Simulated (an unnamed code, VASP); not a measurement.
**Cross-check of Cr (Chromium) between VASP and the unnamed code**

Wanted: the spread between two codes on one cell, functional and k mesh. The cell comes out of the VASP series on this material, whose earlier steps may have relaxed, scaled or displaced it; both programs get it as it stands.

Main program and level: unnamed code; plane waves, with VASP 6.6.1 beside it; relaxation of cell and atoms at PBEsol and relaxation of cell and atoms at PBEsol with D3(BJ).

## Step 1: The starting structure

Symmetry: Im-3m, No. 229, cubic system. Conventional cell: a = 2.812 Å, b = 2.812 Å, c = 2.812 Å, α = 90.00°, β = 90.00°, γ = 90.00°. Cr has 8 Cr at 2.43 to 2.44 Å nearest.

## Step 2: unnamed code: relaxation of cell and atoms, PBEsol

The unnamed code runs on its default PAW (the set named soft_2) files.

The relaxed volume is the usual yardstick between codes: its relative difference is about their pressure difference at one cell divided by the bulk modulus.

Input file input.yaml:

```yaml
crystal:
  lattice:
    - [-1.4055851829, 1.4055851829, 1.4057393464]
    - [1.4055851829, -1.4055851829, 1.4057393464]
    - [2.8120127752, 2.8120127752, -2.8114786927]
  atoms:
    - { symbol: Cr, position: [0.0, 0.0, 0.0], spin: 3.0 }
    - { symbol: Cr, position: [0.0, 0.0, 0.5], spin: -3.0 }
hamiltonian:
  xc: pbesol
  pseudopotentials: { kind: paw }
magnetization:
  spin_polarized: true
kpoints:
  mp_grid: { grid: [22, 22, 22] }
scf:
  occupations: { method: methfessel_paxton, width: 0.15 }
relax:
  f_tol: 0.01
  max_steps: 60
  cell: { stress_tol: 0.05 }
output:
  forces: true
  stress: true
```

On the command line:

```console
dft run input.yaml --threads 4 --pin off --max-ram 9216MiB --backend cpu --events-out ev --progress --plain --runs-dir out
```

Numbers of over 12 decimals in the logs are rounded to 6 here.

Output:

```text
Engine: dft, aarch64-unknown-linux-gnu
Pseudopotentials: kind: paw
Pseudopotential: Cr, paw, valence charge 14, recommended cutoff 420 eV (normal), Cr.paw
Functional definition: PBEsol
  exchange = pbesol_x
  correlation = pbesol_c
Crystal: 2 atoms, lattice volume = 22.225 Å³
Basis set: ecut = 420 eV, 439 PW (Γ), exchange–correlation on 36×36×72 points (8 copies of the dense FFT grid, shifted against one another)
Bands: 21, of which v1, the nominal top of the filled ones, is band 14 counted from 1 (13 counted from 0)
Symmetry: 8 space group operations
Space group: Cmmm (ITA 65), of the structure as read, at distance tolerance 2.8e-5 Å
Magnetic group: BNS 65.490 (UNI 588), of the structure as read, at distance tolerance 2.8e-5 Å
k-points: 1596 of 10648
Non-local potential: Cr, projectors of the file, l = 0: 3, l = 1: 2, l = 2: 3, l = 3: 1
PAW form: soft (Blöchl's): semilocal exchange-correlation on the pseudo side does not see the compensation charge
PAW frozen core: Cr, regenerated for the run's functional, and the local potential with it (the file was generated under x = pbe(κ = 0.804, μ = 0.219515), c = pbe(β = 0.066725))
PAW one-centre angular grid: Cr, 590 points (default); XC on 64 Gauss nodes
Initial density: superposition of atomic densities (chi_scale 0.1, normalization cell)
Starting moments: Σ|m| = 6 μB on 2 of 2 sites
Starting magnetic order: antiferromagnet; a translation exchanges its spin sublattices: spin-degenerate at every k-point
Initial wavefunctions: pseudopotential atomic-orbital guess
Functional: x = pbesol(κ = 0.804, μ = 0.123457), c = pbesol(β = 0.046)
SCF iter   1: F=—  HF=-6700.741970 eV  |F-HF|=—  |Δ(HF+E_count)|=         —  Δρ=1.45e-1 (↑1.45e-1 ↓1.45e-1)  dr2=9.25e0  dr2_m=1.66e0  M=0.000 μB ∫|m|=3.472 μB  β_m=0.30  ethr=3.10e-3  ⟨swp⟩=4.1  Hψ=116733  notcnv=0
Mixer restart at iter 1: flushing history
preconditioner: auto → none  [metal: Δε(μ)=0.002 eV  Ē_g=7.837 eV  σ=0.150 eV  W_gap=0.01  n_scr=6 (ndim 8)  ℏωp=27.3 eV  f_vac=0.000  D(μ)=1.17/eV (n_scr^D=6)  sad-step TF]
SCF iter   2: F=—  HF=-6698.076573 eV  |F-HF|=—  |Δ(HF+E_count)|=    2.67e0  Δρ=8.84e-2 (↑8.84e-2 ↓8.84e-2)  dr2=3.10e0  dr2_m=7.59e-1  M=0.000 μB ∫|m|=3.415 μB  β_m=0.50  ethr=3.10e-3  ⟨swp⟩=2.2  Hψ=73714  notcnv=0  defer=1999
SCF iter   3: F=—  HF=-6697.482120 eV  |F-HF|=—  |Δ(HF+E_count)|=   5.94e-1  Δρ=3.57e-2 (↑3.57e-2 ↓3.57e-2)  dr2=4.87e-2  dr2_m=2.35e-1  M=0.000 μB ∫|m|=2.895 μB  β_m=0.75  ethr=3.10e-3  ⟨swp⟩=2.4  Hψ=63321  notcnv=0  defer=1999
SCF iter   4: F=—  HF=-6698.691415 eV  |F-HF|=—  |Δ(HF+E_count)|=         —  Δρ=9.98e-2 (↑9.98e-2 ↓9.98e-2)  dr2=1.24e-1  dr2_m=1.99e0  M=0.000 μB ∫|m|=0.722 μB  β_m=0.75  ethr=1.74e-4  ⟨swp⟩=2.0  Hψ=74549  notcnv=0  defer=2054
Mixer restart at iter 4: flushing history
SCF iter   5: F=—  HF=-6698.491769 eV  |F-HF|=—  |Δ(HF+E_count)|=   2.00e-1  Δρ=4.27e-2 (↑4.27e-2 ↓4.27e-2)  dr2=2.05e-1  dr2_m=3.02e-1  M=0.000 μB ∫|m|=0.426 μB  β_m=0.88  ethr=1.74e-4  ⟨swp⟩=2.5  Hψ=66333  notcnv=0  defer=2054
SCF iter   6: F=—  HF=-6698.884754 eV  |F-HF|=—  |Δ(HF+E_count)|=   3.93e-1  Δρ=4.67e-2 (↑4.67e-2 ↓4.67e-2)  dr2=1.21e0  dr2_m=4.26e-2  M=0.000 μB ∫|m|=0.096 μB  β_m=0.64  ethr=1.74e-4  ⟨swp⟩=2.2  Hψ=78310  notcnv=0  defer=1956
SCF iter   7: F=—  HF=-6698.394399 eV  |F-HF|=—  |Δ(HF+E_count)|=   4.90e-1  Δρ=4.19e-3 (↑4.19e-3 ↓4.19e-3)  dr2=8.83e-5  dr2_m=3.54e-3  M=0.000 μB ∫|m|=0.049 μB  β_m=0.82  ethr=1.74e-4  ⟨swp⟩=2.6  Hψ=74648  notcnv=0  defer=2014
SCF iter   8: F=—  HF=-6698.394223 eV  |F-HF|=—  |Δ(HF+E_count)|=   1.77e-4  Δρ=2.36e-4 (↑2.36e-4 ↓2.36e-4)  dr2=2.25e-6  dr2_m=9.40e-6  M=0.000 μB ∫|m|=0.003 μB  β_m=0.91  ethr=3.15e-7  ⟨swp⟩=2.0  Hψ=62608  notcnv=0  defer=2009
SCF iter   9: F=—  HF=-6698.394227 eV  |F-HF|=—  |Δ(HF+E_count)|=   4.72e-6  Δρ=7.09e-5 (↑7.09e-5 ↓7.09e-5)  dr2=1.12e-6  dr2_m=6.54e-7  M=0.000 μB ∫|m|=0.001 μB  β_m=0.93  ethr=8.02e-9  ⟨swp⟩=2.0  Hψ=56143  notcnv=0  defer=2009
SCF iter  10: F=—  HF=-6698.386045 eV  |F-HF|=—  |Δ(HF+E_count)|=         —  Δρ=1.07e-4 (↑1.07e-4 ↓1.07e-4)  dr2=4.54e-6  dr2_m=2.18e-9  M=0.000 μB ∫|m|=0.000 μB  β_m=0.93  ethr=4.00e-9  ⟨swp⟩=3.0  Hψ=58108  notcnv=0  defer=2009
Mixer restart at iter 10: flushing history
iteration 10: the input's own smearing fills from here on; a Gaussian of 0.15 eV has filled iterations ahead of it
SCF iter  11: F=—  HF=-6698.386046 eV  |F-HF|=—  |Δ(HF+E_count)|=   1.19e-6  S|Δr|=    0.00e0  Δρ=1.15e-4 (↑1.15e-4 ↓1.15e-4)  dr2=8.15e-6  dr2_m=4.34e-10  M=0.000 μB ∫|m|=0.000 μB  β_m=0.70  ethr=4.00e-9  ⟨swp⟩=2.5  Hψ=55891  notcnv=0  defer=2009
SCF iter  12: F=—  HF=-6698.386044 eV  |F-HF|=—  |Δ(HF+E_count)|=   2.52e-6  S|Δr|=    0.00e0  Δρ=2.84e-5 (↑2.84e-5 ↓2.84e-5)  dr2=4.65e-7  dr2_m=3.96e-10  M=0.000 μB ∫|m|=0.000 μB  β_m=0.63  ethr=4.00e-9  ⟨swp⟩=2.0  Hψ=54684  notcnv=0  defer=2009
SCF iter  13: F=—  HF=-6698.386044 eV  |F-HF|=—  |Δ(HF+E_count)|=   1.38e-7  S|Δr|=    0.00e0  Δρ=4.35e-6 (↑4.35e-6 ↓4.35e-6)  dr2=8.09e-9  dr2_m=1.71e-10  M=0.000 μB ∫|m|=0.000 μB  β_m=0.66  ethr=3.57e-10  ⟨swp⟩=2.0  Hψ=103807  notcnv=0
SCF iter  14: F=—  HF=-6698.386044 eV  |F-HF|=—  |Δ(HF+E_count)|=   2.23e-9  S|Δr|=    0.00e0  Δρ=6.84e-7 (↑6.84e-7 ↓6.84e-7)  dr2=5.08e-11  dr2_m=7.17e-11  M=0.000 μB ∫|m|=0.000 μB  β_m=0.83  ethr=2.89e-11  ⟨swp⟩=3.0  Hψ=69745  notcnv=0
SCF iter  15: F=-6698.386044 eV  HF=-6698.386044 eV  |F-HF|=9.09e-13  |Δ(HF+E_count)|=  4.00e-11  S|Δr|=    0.00e0  Δρ=1.56e-7 (↑1.56e-7 ↓1.56e-7)  dr2=2.97e-13  dr2_m=4.84e-12  M=0.000 μB ∫|m|=0.000 μB  ethr=1.00e-12  ⟨swp⟩=2.0  Hψ=61922  notcnv=0
WARN: the starting moments were not kept: the SCF closed with an absolute magnetisation of 5.0e-6 μB, where they sum to 6 μB in size (2 sites). That is at most 0.1 of that sum. Measured as dr2_m measures the in/out step, that magnetisation stands 1.3e-11 eV from none, at or under the dr2_threshold of 1.0e-7 eV: it is no larger than a step whose dr2_m would equal this threshold. The system may hold no moment; this SCF [...]
SCF 1 converged in 15 iterations: F = -6698.386044 eV  dr2 = 2.97e-13
  greatest PAW one-centre occupation: 1.000 electrons in one spin orbital (limit 2), on the Cr atom at site 1 (counted from 0), in its partial waves of l = 0
relax step   1: F+E_penalty+E_count = -6698.38604355 eV  Δ(F+E_penalty+E_count) = +0.000e0 eV  max|allowed force component| = 0.000e0 eV/Å  Δτ_max = 0.0000 Å  P = +0.872 GPa  Ω = 22.225 Å³  (15 SCF iters, dr2 threshold 1.00e-7 eV, accepted)
[...]
relax step   2: F+E_penalty+E_count = -6698.38618749 eV  Δ(F+E_penalty+E_count) = -1.439e-4 eV  max|allowed force component| = 3.501e-46 eV/Å  Δτ_max = 0.0000 Å  P = +0.187 GPa  Ω = 22.278 Å³  energy of the carried Pulay correction = -3.277e-5 eV  (7 SCF iters, dr2 threshold 2.00e-7 eV, accepted)
[...]
relax step   3: F+E_penalty+E_count = -6698.38618738 eV  Δ(F+E_penalty+E_count) = +1.125e-7 eV  max|allowed force component| = 3.500e-46 eV/Å  Δτ_max = 0.0000 Å  P = +0.000 GPa  Ω = 22.293 Å³  energy of the carried Pulay correction = -4.178e-5 eV  (6 SCF iters, dr2 threshold 1.12e-7 eV, accepted)
[...]
relax step   4: F+E_penalty+E_count = -6698.38622847 eV  Δ(F+E_penalty+E_count) = -4.109e-5 eV  max|allowed force component| = 6.217e-61 eV/Å  Δτ_max = 0.0000 Å  P = +0.004 GPa  Ω = 22.293 Å³  stress off target by 1.93e-2 GPa  SCF on the basis re-selected at this cell (its energy is not comparable with the rows above)  (4 SCF iters)
basis re-selected at this cell: Δ(F+E_penalty+E_count) = -4.109e-5 eV, ΔP = +0.003 GPa vs the last step (what re-selecting the basis moved, of the pressure what is left beyond the Pulay correction that the steps carried, after the strain that the cell walked since its last selection, with what the two solves' SCF thresholds leave and, on support functions, any second-order correction that the steps lacked; it is no m [...]
SCF converged after 4 iterations
Stability not checked: this state was not tested for a lower state beside it, because cold or Methfessel-Paxton smearing, or corrected tetrahedra, fill the levels in a way that the test cannot read (fill_not_monotonic; see scf.lower_state_search)
Magnetization: 0.0000 μB (14.0000 up, 14.0000 down)
Absolute magnetization: 0.0000 μB (∫|ρ↑−ρ↓|, with the PAW one-centre terms)
Spin contamination: 0.0000 ħ² per cell (⟨S²⟩ above its minimum at these occupations)
Per-site moments (μB) at R_I (Å): [(2.8524666731108346e-6, 1.005244), (-2.8524666731108346e-6, 1.005244)]
Free energy (F): -6698.386228 eV
Harris-Foulkes:  -6698.386228 eV  (|F-HF|=0.00e0)
Internal energy: -6698.385057 eV  (E = F + TS)
E sigma→0 (E₀):  -6698.385936 eV
Entropy (-TS):   -0.001171 eV (-0.586 meV/atom)
Fermi energy:    20.127561 eV
--- Per-component energies (eV) ---
  E_band       = -268.708506
  E_kinetic    = 688.943190
  E_local      = -2287.594429  (includes V_loc(G=0)·N_el)
  E_nonlocal   = 160.181326
  E_hartree    = 1002.685475
  E_xc         = -279.315367
  E_vxc        = -357.956433  (∫ρ·V_xc dr)
  E_paw        = -2334.148283  (= ΣΔE_a)
  E_vpaw       = -477.653850  (= ΣTr[D̂ρ^β])
  E_aug_tail   = 0.000737  (compensation charges beyond the density's cutoff)
  E_ewald      = -3649.457704
  E_core_change = 0.319999  (= ΣΔE_core)
  E_smearing   = -0.001171  (= −TS)
  E_closure    = -0.000000  (closes the sum)
  Σ components = -6698.386228   (vs F -6698.386228, Δ=0.00e0)
--- Forces (eV/Å), atoms counted from 1 ---
  atom   1  Cr     0.00000000     0.00000000    -0.00000000
  atom   2  Cr     0.00000000     0.00000000    -0.00000000
  max |Σ_I F_I| component: 1.90e-29 eV/Å
--- Stress (GPa, compression-positive) ---
        0.004562       0.014743       0.000000
        0.014743       0.004562       0.000000
        0.000000       0.000000       0.002021
  P = ⅓ Tr σ = 0.0037 GPa (0.037 kbar)
--- Relaxed structure (3 steps of the walk, 3 accepted, 1 SCFs on fresh bases) ---
  F+E_penalty+E_count = -6698.38622847 eV   max|allowed force component| = 6.217e-61 eV/Å   (the final SCF, on the basis selected at the relaxed cell)
  cell:  # Å, volume = 22.2930 Å³
    - [-1.406885, 1.406885, 1.407159]
    - [1.406885, -1.406885, 1.407159]
    - [2.815182, 2.815182, -2.814318]
  atoms:
    - { symbol: Cr, position: [0.0, 0.0, 0.0] }
    - { symbol: Cr, position: [0.0, 0.0, 0.5] }
```

Elapsed: 57 s, on 4 threads of Arm Neoverse V1, shared host; peak memory 1.2 GiB.

(Part 1 of 2 ends here.)

[Lines on the potential files, build, host, timing and source positions are cut from VASP's logs without a mark.]

[Logs are printed without paths, hosts, clocks, repeated set-up lines and the standing remarks that a program may print on its own settings, such as how far it seeks lower states.]

[Hosts, paths, dates, database ids (printed as entryN), source tags and the programs' standing remarks are cut or masked in the printed files.]
